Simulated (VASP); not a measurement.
A run of VASP 6.6.1:

File POSCAR:

```
CuPd
1.0
    2.9880000000      0.0000000000      0.0000000000
    0.0000000000      2.9880000000      0.0000000000
    0.0000000000      0.0000000000      2.9880000000
Cu Pd
1 1
Direct
    0.0000000000      0.0000000000      0.0000000000
    0.5000000000      0.5000000000      0.5000000000
```

File INCAR.step1:

```
SYSTEM = CuPd
  PREC = Accurate
  ENCUT = 520
  EDIFF = 1E-6
  ISMEAR = -1
  SIGMA = 0.05
  LREAL = .False.
  LASPH = .True.
  NELM = 100
  ALGO = Normal
  ISIF = 2
  LWAVE = .False.
  LCHARG = .True.
  LMAXMIX = 4
  GGA = PE
  NBANDS = 18
```

Contents of KPOINTS.step1:

```
Automatic mesh
0
Gamma
  14 14 14
  0 0 0
```

The input INCAR.step2:

```
SYSTEM = CuPd
  PREC = Accurate
  ENCUT = 520
  EDIFF = 1E-6
  ISMEAR = -5
  SIGMA = 0.05
  LREAL = .False.
  LASPH = .True.
  NELM = 100
  ALGO = Normal
  ISIF = 2
  LWAVE = .False.
  LCHARG = .False.
  LMAXMIX = 4
  GGA = PE
  LORBIT = 11
  NEDOS = 2001
  ICHARG = 11
```

KPOINTS.step2

```
Automatic mesh
0
Gamma
  21 21 21
  0 0 0
```

Potentials or basis: VASP PAW PBE potentials, release 64 (Cu, Pd).

Run with:

```console
$ cat potpaw_PBE.64/Cu/POTCAR potpaw_PBE.64/Pd/POTCAR > POTCAR
$ cp INCAR.step1 INCAR
$ cp KPOINTS.step1 KPOINTS
$ mpirun -np 1 vasp_std > vasp.out
$ cp INCAR.step2 INCAR
$ cp KPOINTS.step2 KPOINTS
$ mpirun -np 1 vasp_std > vasp.out
```

Hardware: 1 thread of AMD EPYC 7R13 Processor (Zen 3), on a shared host.

Estimate the wall time of this run.

Run time: 71 s on 1 thread of AMD EPYC 7R13 Processor (Zen 3), on a shared host, peak memory 0.21 GiB. Counts: scf iterations 7, k points 286.
